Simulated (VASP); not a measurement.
**YSi2Rh2: cell size against the level of theory**

How close do the usual functionals, with and without dispersion, come to the cell of YSi2Rh2? The levels: PBEsol, LDA, PBE, r2SCAN and PBEsol + D3(BJ). The start is a cell from a database of measured crystal structures.

Program: VASP 6.6.1. Level of theory: PBEsol; plane waves and PAW (Y_sv, Si, Rh_pv), in the first sound run; inputs show where later runs differ. Results are calculated unless marked as measured.

The database entry behind the starting cell has ideal inner coordinates that were not refined, so it need not match the best structure at ambient conditions.

## 1. Starting point

Before any relaxation, the start is as follows. It takes space group I4/mmm (No. 139, tetragonal). The conventional cell has a = 4.023 Å, b = 4.023 Å, c = 9.900 Å, α = 90.00°, β = 90.00°, γ = 90.00°. Nearest to Y lie 10 Si at 3.10 to 3.71 Å and 8 Rh at 3.19 Å. Nearest to Si lie 4 Rh at 2.36 Å and 1 Si at 2.47 Å and 5 Y at 3.10 to 3.71 Å. Rh has 4 Si at 2.36 Å and 4 Rh at 2.84 Å and 4 Y at 3.19 Å nearest. Farther neighbours are not listed.

As a file:

```xyz
5
Lattice="0.0000 -4.0230 0.0000 -4.0230 0.0000 0.0000 2.0115 -2.0115 -4.9500" Properties=species:S:1:pos:R:3 pbc="T T T"
Y     0.0000    0.0000    0.0000
Si   -2.0115   -2.0115   -1.2375
Si    0.0000   -4.0230   -3.7125
Rh   -2.0115   -4.0230   -2.4750
Rh    0.0000   -2.0115   -2.4750
```

## 2. Relaxation with PBEsol

The start need not lie at this functional's minimum. ISIF = 3 frees volume, shape and positions, and EDIFFG sets the threshold on forces and stress at which the search stops. PBEsol restores the gradient expansion of exchange and is tuned for the cells of solids.

Contents of INCAR:

```
SYSTEM = YSi2Rh2
PREC = Accurate
ENCUT = 520
EDIFF = 1E-06
NELM = 100
ISMEAR = -1
SIGMA = 0.05
LREAL = .FALSE.
ALGO = Normal
GGA = PS
NBANDS = 30
LASPH = .TRUE.
LORBIT = 11
LWAVE = .FALSE.
LCHARG = .FALSE.
KPAR = 2
IBRION = 2
NSW = 60
ISIF = 3
EDIFFG = -0.01
```

Contents of POSCAR:

```
YSi2Rh2
1.0
    0.0000000000     -4.0230000000      0.0000000000
   -4.0230000000      0.0000000000      0.0000000000
    2.0115000000     -2.0115000000     -4.9500000000
Y Si Rh
1 2 2
Direct
    0.0000000000      0.0000000000      0.0000000000
    0.3750000000      0.6250000000      0.2500000000
    0.6250000000      0.3750000000      0.7500000000
    0.7500000000      0.7500000000      0.5000000000
    0.2500000000      0.2500000000      0.5000000000
```

Contents of KPOINTS:

```
Automatic mesh
0
Gamma
6 6 6
0 0 0
```

Potentials, in the order of the species: Y_sv, Si and Rh_pv (PBE family, release 64).

Command:

```bash
$ mpirun -np 2 vasp_std
```

Output:

```text
[banner, memory and clock lines left out]
running    2 mpi-ranks, on    1 nodes
 distrk:  each k-point on    1 cores,    2 groups
 distr:  one band on    1 cores,    1 groups

 POSCAR found type information on POSCAR Y SiRh
 POSCAR found :  3 types and       5 ions
|                                                                             |
|               ----> ADVICE to this user running VASP <----                  |
|                                                                             |
|     You enforced a specific xc type in the INCAR file but a different       |
|     [... a line on the potential file left out ...]
|     I HOPE YOU KNOW WHAT YOU ARE DOING!                                     |
|                                                                             |

 LDA part: xc-table for (Slater+PW92), standard interpolation
 POSCAR, INCAR and KPOINTS ok, starting setup
 FFT: planning ... GRIDC
 FFT: planning ... GRID_SOFT
 FFT: planning ... GRID
 WAVECAR not read
 entering main loop
       N       E                     dE             d eps       ncg     rms          rms(c)
DAV:   1     0.430133852414E+03    0.43013E+03   -0.27800E+04  1840   0.166E+03
DAV:   2    -0.242779736380E+02   -0.45441E+03   -0.44000E+03  1950   0.457E+02
DAV:   3    -0.422061980131E+02   -0.17928E+02   -0.17526E+02  2372   0.838E+01
DAV:   4    -0.428415477703E+02   -0.63535E+00   -0.63431E+00  2764   0.121E+01
DAV:   5    -0.428495471008E+02   -0.79993E-02   -0.79984E-02  2276   0.142E+00    0.351E+01
DAV:   6    -0.411351479896E+02    0.17144E+01   -0.12089E+01  2104   0.246E+01    0.188E+01
DAV:   7    -0.408109929603E+02    0.32416E+00   -0.59331E+00  2522   0.164E+01    0.155E+01
DAV:   8    -0.405210470132E+02    0.28995E+00   -0.15449E+00  2196   0.864E+00    0.422E+00
DAV:   9    -0.405148322700E+02    0.62147E-02   -0.15018E-01  2156   0.194E+00    0.138E+00
DAV:  10    -0.405100252452E+02    0.48070E-02   -0.33604E-02  2144   0.128E+00    0.258E-01
DAV:  11    -0.405099461106E+02    0.79135E-04   -0.23980E-03  2388   0.357E-01    0.996E-02
DAV:  12    -0.405098735198E+02    0.72591E-04   -0.32161E-04  2202   0.126E-01    0.193E-02
DAV:  13    -0.405098744630E+02   -0.94324E-06   -0.23767E-05  2236   0.243E-02    0.214E-02
DAV:  14    -0.405098739739E+02    0.48915E-06   -0.22466E-06  1752   0.894E-03
   1 F= -.40509874E+02 E0= -.40502160E+02  d E =-.405099E+02
 curvature:   0.00 expect dE= 0.000E+00 dE for cont linesearch  0.000E+00
 trial: gam= 0.00000 g(F)=  0.275E-01 g(S)=  0.174E-02 ort = 0.000E+00 (trialstep = 0.100E+01)
 search vector abs. value=  0.292E-01
 bond charge predicted
       N       E                     dE             d eps       ncg     rms          rms(c)
DAV:   1    -0.405690260997E+02   -0.59152E-01   -0.12393E+00  1874   0.851E+00    0.193E+00
DAV:   2    -0.405502067559E+02    0.18819E-01   -0.53263E-01  2082   0.517E+00    0.116E+00
DAV:   3    -0.405221738753E+02    0.28033E-01   -0.10668E-01  2048   0.230E+00    0.397E-01
DAV:   4    -0.405210162603E+02    0.11576E-02   -0.11005E-02  2528   0.489E-01    0.276E-01
DAV:   5    -0.405210136940E+02    0.25663E-05   -0.13096E-03  2696   0.163E-01    0.228E-01
DAV:   6    -0.405210546548E+02   -0.40961E-04   -0.95723E-05  2592   0.477E-02    0.102E-01
DAV:   7    -0.405210571799E+02   -0.25251E-05   -0.82500E-05  2428   0.525E-02    0.131E-02
DAV:   8    -0.405210565534E+02    0.62648E-06   -0.89799E-06  2768   0.148E-02
   2 F= -.40521057E+02 E0= -.40512709E+02  d E =-.111826E-01
[...]
3 F= -.40521740E+02 E0= -.40513476E+02  d E =-.118661E-01
[...]
4 F= -.40523135E+02 E0= -.40514903E+02  d E =-.139538E-02
[...]
5 F= -.40524852E+02 E0= -.40516601E+02  d E =-.311174E-02
[...]
6 F= -.40524851E+02 E0= -.40516599E+02  d E =-.311063E-02
 curvature:  -0.38 expect dE=-0.654E-04 dE for cont linesearch -0.934E-07
 ZBRENT: accuracy reached
 trial: gam=-0.00028 g(F)=  0.337E-05 g(S)=  0.168E-03 ort = 0.613E-04 (trialstep = 0.878E+00)
 search vector abs. value=  0.171E-03
 bond charge predicted
       N       E                     dE             d eps       ncg     rms          rms(c)
DAV:   1    -0.405255392023E+02   -0.68788E-03   -0.21076E-02  1872   0.985E-01    0.154E-01
DAV:   2    -0.405251137009E+02    0.42550E-03   -0.13887E-03  2106   0.261E-01    0.870E-02
DAV:   3    -0.405249873585E+02    0.12634E-03   -0.45846E-04  2102   0.158E-01    0.417E-02
DAV:   4    -0.405249403920E+02    0.46967E-04   -0.12685E-04  2044   0.730E-02    0.121E-02
DAV:   5    -0.405249404808E+02   -0.88758E-07   -0.82092E-06  1902   0.161E-02
   7 F= -.40524940E+02 E0= -.40516788E+02  d E =-.898184E-04
 trial-energy change:   -0.000090  1 .order   -0.000093   -0.000150   -0.000035
 step:   1.1432(harm=  1.1432)  dis= 0.00033  next Energy=   -40.524949 (dE=-0.979E-04)
 reached required accuracy - stopping structural energy minimisation
```

Wall time 5.3 min (2 MPI ranks of AMD EPYC 7R43, shared host); peak memory 0.41 GiB; 10 min of CPU time.

Lines that name or quote the potential files are left out of all logs, and their timing lines are given in words.

From OUTCAR (step 2):

```text
ion  position               nearest neighbor table
   1  0.000  0.000  0.000-   3 3.10   3 3.10   2 3.10   2 3.10   3 3.10   3 3.10   2 3.10   2 3.10
                             5 3.19   4 3.19   5 3.19   4 3.19   5 3.19   4 3.19   4 3.19   5 3.19
   2  0.375  0.625  0.250-   5 2.36   4 2.36   5 2.36   4 2.36   3 2.48   1 3.10   1 3.10   1 3.10
                             1 3.10   1 3.71
   3  0.625  0.375  0.750-   5 2.36   4 2.36   5 2.36   4 2.36   2 2.48   1 3.10   1 3.10   1 3.10
                             1 3.10   1 3.71
   4  0.750  0.750  0.500-   2 2.36   3 2.36   2 2.36   3 2.36   5 2.84   5 2.84   5 2.84   5 2.84
                             1 3.19   1 3.19   1 3.19   1 3.19
   5  0.250  0.250  0.500-   2 2.36   3 2.36   2 2.36   3 2.36   4 2.84   4 2.84   4 2.84   4 2.84
                             1 3.19   1 3.19   1 3.19   1 3.19

  LATTYP: Found a body centered tetragonal cell.
 ALAT       =     4.0230000000
 C/A-ratio  =     2.4608501119

 Subroutine GETGRP returns: Found 16 space group operations
 (whereof 16 operations were pure point group operations)

The static configuration has the point symmetry D_4h.

 Found     30 irreducible k-points:

   k-points           NKPTS =     30   k-points in BZ     NKDIM =     30   number of bands    NBANDS=     30

   dimension x,y,z NGX =    30 NGY =   30 NGZ =   42
   dimension x,y,z NGXF=    60 NGYF=   60 NGZF=   84

   ENCUT  =  520.0 eV  38.22 Ry    6.18 a.u.   7.48  7.48 10.62*2*pi/ulx,y,z

   NELECT =      49.0000    total number of electrons

 k-points in reciprocal lattice and weights: Automatic mesh
   0.00000000  0.00000000  0.00000000       0.005
   0.16666667  0.00000000 -0.00000000       0.037
   0.33333333  0.00000000  0.00000000       0.037
   0.50000000  0.00000000 -0.00000000       0.019
   0.16666667  0.16666667  0.00000000       0.019
   0.33333333  0.16666667  0.00000000       0.074
   0.50000000  0.16666667  0.00000000       0.074
  -0.33333333  0.16666667  0.00000000       0.074
  -0.16666667  0.16666667  0.00000000       0.037
[...]
-0.16666667  0.16666667  0.33333333       0.019
   0.00000000  0.00000000  0.50000000       0.005

 average (electrostatic) potential at core
       1 -31.2336       2 -80.0122       3 -80.0122       4 -73.5426       5 -73.5426

 E-fermi :   8.9107

 k-point     1 :       0.0000    0.0000    0.0000
  band No.  band energies     occupation
    ...
     21       7.1088      2.00000
     22       7.6881      2.00000
     23       8.0987      2.00000
     24       8.0987      2.00000
     25       8.4228      1.99988
     26       8.9952      0.31181
     27      11.2009      0.00000
     28      11.2009      0.00000
     29      11.7017      0.00000
     30      12.8965      0.00000

 k-point     2 :       0.1667    0.0000   -0.0000
  band No.  band energies     occupation
    ...
     21       7.2954      2.00000
     22       7.4073      2.00000
     23       7.5001      2.00000
     24       7.7898      2.00000
     25       8.4686      1.99971
     26       9.4665      0.00003
     27      10.2396      0.00000
     28      10.9917      0.00000
     29      13.2292      0.00000
     30      13.2744      0.00000

 k-point     3 :       0.3333    0.0000    0.0000
  band No.  band energies     occupation
    ...
     20       6.6207      2.00000
     21       6.6253      2.00000
     22       6.6823      2.00000
     23       6.8388      2.00000
     24       7.6383      2.00000
     25       9.0850      0.05947
     26       9.3362      0.00040
     27      10.9220      0.00000
     28      11.4932      0.00000
     29      12.9485      0.00000
    ...

  Total       -0.0259643     -0.0259643      0.0144306      0.0000000     -0.0000000      0.0000000
  in kB       -0.5203528     -0.5203528      0.2892045      0.0000000     -0.0000000      0.0000000
  external PRESSURE =      -0.2505004 kB  Pullay stress =       0.0000000 kB

  energy-cutoff  :      520.00
  volume of cell :       79.94
      direct lattice vectors                 reciprocal lattice vectors
    -0.000000000 -4.016701076 -0.000000000     0.000000000 -0.248960523  0.100906618
    -4.016701076 -0.000000000  0.000000000    -0.248960523  0.000000000 -0.100906618
     2.008350538 -2.008350538 -4.955076398    -0.000000000  0.000000000 -0.201813235

 POSITION                                       TOTAL-FORCE (eV/Angst)
 -----------------------------------------------------------------------------------
      0.00000     -0.00000     -0.00000         0.000000      0.000000      0.000000
     -2.00835     -2.00835     -1.21072         0.000000      0.000000      0.003064
      0.00000     -4.01670     -3.74436         0.000000      0.000000     -0.003064
     -2.00835     -4.01670     -2.47754        -0.000000      0.000000      0.000000
      0.00000     -2.00835     -2.47754        -0.000000     -0.000000      0.000000
 -----------------------------------------------------------------------------------
    total drift:                               -0.000000     -0.000000     -0.000000

  FREE ENERGIE OF THE ION-ELECTRON SYSTEM (eV)
  ---------------------------------------------------
  free  energy   TOTEN  =       -40.5249404808 eV

  energy  without entropy=      -40.5086361904  energy(sigma->0) =      -40.51678834

 reached required accuracy - stopping structural energy minimisation

 total charge
# of ion       s       p       d       f       tot
--------------------------------------------------
    1        2.176   6.376   0.996   0.043   9.590
    2        0.752   0.914   0.000   0.000   1.665
    3        0.752   0.914   0.000   0.000   1.665
    4        0.397   6.353   7.272   0.000  14.022
    5        0.397   6.353   7.272   0.000  14.022
--------------------------------------------------
tot          4.473  20.908  15.539   0.043  40.964

[... 3 further parts left out ...]
```

CONTCAR:

```
YSi2Rh2
   1.00000000000000
    -0.0000000000000000   -4.0167010763023230   -0.0000000000000000
    -4.0167010763023230   -0.0000000000000000    0.0000000000000000
     2.0083505381511615   -2.0083505381511615   -4.9550763979545005
  Y               Si              Rh
     1     2     2
Direct
     0.0000000000000000    0.0000000000000000    0.0000000000000000
     0.3778302662158320    0.6221697337841681    0.2443394675683360
     0.6221697337841681    0.3778302662158320    0.7556605324316640
     0.7500000000000000    0.7500000000000000    0.5000000000000000
     0.2500000000000000    0.2500000000000000    0.5000000000000000
```

This run has no spin polarisation. Its electron count is odd, so without a moment it is a metal by construction. The k-mesh is coarse for a metal. The PAW data sets were made with PBE, which is usual practice but a small mismatch for other functionals. The run keeps the 16 symmetry operations of its start, so it cannot find a distortion of lower symmetry.

The steps of the relaxation:

```csv
step,energy less that of the first step (eV),largest force (eV/Å),pressure (GPa),volume (Å³)
1,0.0000,0.5339,0.49,80.11
2,-0.0112,0.0287,-1.55,80.68
3,-0.0119,0.0804,-1.18,80.57
4,-0.0133,0.0821,0.90,79.46
5,-0.0150,0.0075,0.01,79.93
6,-0.0150,0.0059,0.00,79.94
7,-0.0151,0.0031,-0.03,79.94
```

```csv
"conventional cell, symmetrised",before,after,change
a (Å),4.023,4.017,-0.2 %
b (Å),4.023,4.017,-0.2 %
c (Å),9.900,9.910,+0.1 %
volume (Å³/atom),16.02,15.99,-0.2 %
```

The atoms that moved most (Å, as changes of fractional coordinates times the final cell):

```csv
atom,dx,dy,dz,length
Si2,0.000,0.000,0.028,0.028
Si3,0.000,0.000,-0.028,0.028
```

The relaxed structure:

```xyz
5
Lattice="0.0000 -4.0167 0.0000 -4.0167 0.0000 0.0000 2.0084 -2.0084 -4.9551" Properties=species:S:1:pos:R:3 pbc="T T T"
Y     0.0000    0.0000    0.0000
Si   -2.0084   -2.0084   -1.2107
Si    0.0000   -4.0167   -3.7444
Rh   -2.0084   -4.0167   -2.4775
Rh    0.0000   -2.0084   -2.4775
```

This step gave:

- electrons: 49
- bands: 30
- irreducible k-points: 30
- symmetry operations: 16
- free energy (TOTEN): -40.52 eV
- energy at zero smearing: -40.52 eV
- Fermi energy: 8.911 eV
- pressure: -0.02505 GPa
- metallic: yes
- SCF cycles over all ionic steps: 57

It ends with a largest force of 0.003 eV/Å and a pressure of -0.03 GPa. The volume lies -0.2 % from that of the database's start, which holds the thermal and zero-point expansion of its experiment. The conventional cell has a = 4.017 and c = 9.910 Å.

(Part 1 of 3 ends here.)

[Lines on the potential files, build, host, timing and source positions are cut from VASP's logs without a mark.]

[Logs are printed without paths, hosts, clocks, repeated set-up lines and the standing remarks that a program may print on its own settings, such as how far it seeks lower states.]

[Hosts, paths, dates, database ids (printed as entryN), source tags and the programs' standing remarks are cut or masked in the printed files.]

[A measured line is paired with the nearest computed mode of its activity, which favours agreement.]

[In band tables of VASP the shares of atoms and orbitals are scaled to a sum of 1 inside the atoms' spheres.]
